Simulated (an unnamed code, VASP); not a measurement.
Given: the input of a run of VASP 6.6.1 on Mg3Ti.

Contents of INCAR:

```
PREC = Accurate
ENCUT = 520
EDIFF = 1E-7
ISMEAR = -1
SIGMA = 0.05
LREAL = False
LASPH = True
NELM = 60
ALGO = Normal
ISIF = 2
LWAVE = False
LCHARG = False
GGA = PE
NBANDS = 17
```

The input KPOINTS:

```
Automatic mesh
0
Gamma
  9 5 5
```

POSCAR

```
Mg3Ti
1.0
    3.1077692079      0.0000000000      0.0000000000
    0.0000000000      5.1160233834      0.0000000000
    0.0000000000      0.0000000000      5.5466799591
Ti Mg
1 3
Direct
    0.5000000000      0.0000000000      0.1672950000
    0.5000000000      0.5000000000      0.8459570000
    0.0000000000      0.5000000000      0.3230030000
    0.0000000000      0.0000000000      0.6637450000
```

Potentials or basis: VASP PAW PBE potentials, release 64 (Ti_sv, Mg).

The run is started by

```sh
$ cat potpaw_PBE.64/Ti_sv/POTCAR potpaw_PBE.64/Mg/POTCAR > POTCAR
$ mpirun -np 1 vasp_std > vasp.out
```

Translate it to the unnamed code. Potentials there: unnamed-code PAW.

As run (the cutoff follows the program's own potentials):

File input.yaml:

```yaml
crystal:
  lattice:
    - [3.1077692079, 0.0, 0.0]
    - [0.0, 5.1160233834, 0.0]
    - [0.0, 0.0, 5.5466799591]
  atoms:
    - { symbol: Ti, position: [0.5, 0.0, 0.167295] }
    - { symbol: Mg, position: [0.5, 0.5, 0.845957] }
    - { symbol: Mg, position: [0.0, 0.5, 0.323003] }
    - { symbol: Mg, position: [0.0, 0.0, 0.663745] }
hamiltonian:
  xc: pbe
  pseudopotentials: { kind: paw }
kpoints:
  mp_grid: { grid: [9, 5, 5] }
scf:
  occupations: { method: fermi_dirac, width: 0.05 }
output:
  forces: true
  stress: true
  eigenvalues: true
```

Potentials or basis: unnamed-code PAW.

Run with:

```sh
$ dft run input.yaml --threads 2 --pin off --max-ram 5120MiB --backend cpu --events-out ev --progress --plain --runs-dir out
```

Both were run:

|  | VASP | unnamed code | unnamed code less VASP |
| --- | --- | --- | --- |
| gap on the k mesh at the Fermi level (eV) | none | none | - |
| pressure (GPa) | -2.3 | -2.2 | +0.09 |
| largest component of the traceless stress (GPa) | 0.86 | 0.86 | -0.005 |
| rms of the force components (eV/Å) | 0.024 | 0.025 | +0.0008 |

Atom by atom the forces differ by 0.001 eV/Å (rms over components). A gap of «none» marks a metal or a gap that the smearing closes. The two sets of potentials don't hold the same shells in valence.

How long it took:

|  | VASP | unnamed code |
| --- | --- | --- |
| wall time | not given | 11 s |
| run on | 1 core | 2 threads |
| processor | Intel Xeon Platinum 8488C (Sapphire Rapids) | Intel Xeon at 2.5 GHz (Skylake/Cascade Lake) |
| launch command | `mpirun -np 1 vasp_std > vasp.out` | `dft run input.yaml --threads 2 --pin off --max-ram 5120MiB --backend cpu --events-out ev --progress --plain --runs-dir out` |

Each run was timed once on a shared host, so it is rough. A time includes anything else that the run computed. The unnamed code was a development build.
